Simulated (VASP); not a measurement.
LuBrO: equation of state with PBE

The system is LuBrO.

```
Lu Br O
1.0
     3.76460    0.00000    0.00000
     0.00000    3.76460    0.00000
     0.00000    0.00000    8.35400
Lu Br O
2 2 2
Direct
  0.50000 0.00000 0.63276
  0.00000 0.50000 0.36724
  0.00000 0.50000 0.82820
  0.50000 0.00000 0.17180
  0.50000 0.50000 0.50000
  0.00000 0.00000 0.50000
```

```json
{
 "Program": "VASP 6.6.1",
 "Task": "equation of state",
 "Functional": "PBE",
 "Potentials or basis": "VASP PAW PBE potentials, release 64 (Lu, Br, O)",
 "Cutoff": "520 eV",
 "k mesh": "7 × 7 × 4",
 "Occupations": "fermi-dirac, width 0.05 eV",
 "Spin": "no spin polarisation"
}
```

The equilibrium volume is 20.34 Å³/atom. The bulk modulus at fixed shape and positions is 88 GPa and the pressure derivative of the bulk modulus is 4.3.

Energy against volume, from the lowest point:
```csv
volume (Å³/atom),energy (meV/atom)
18.548,50.80
18.943,29.63
19.338,14.54
19.732,4.92
20.127,0.23
20.522,0.00
20.916,3.79
```

All runs of the series together: 13 min on 1 thread of Intel(R) Xeon(R) 6975P-C (Granite Rapids) (shared host).

Caveat: the cell was scaled at fixed shape and fractional positions, which overstates the stiffness of a crystal with free parameters, most of all of layers and chains; this functional lacks dispersion, which binds the layers, so the pressure and a relaxed spacing across them are unreliable. Spin-orbit coupling is left out, which matters for the levels of Lu.
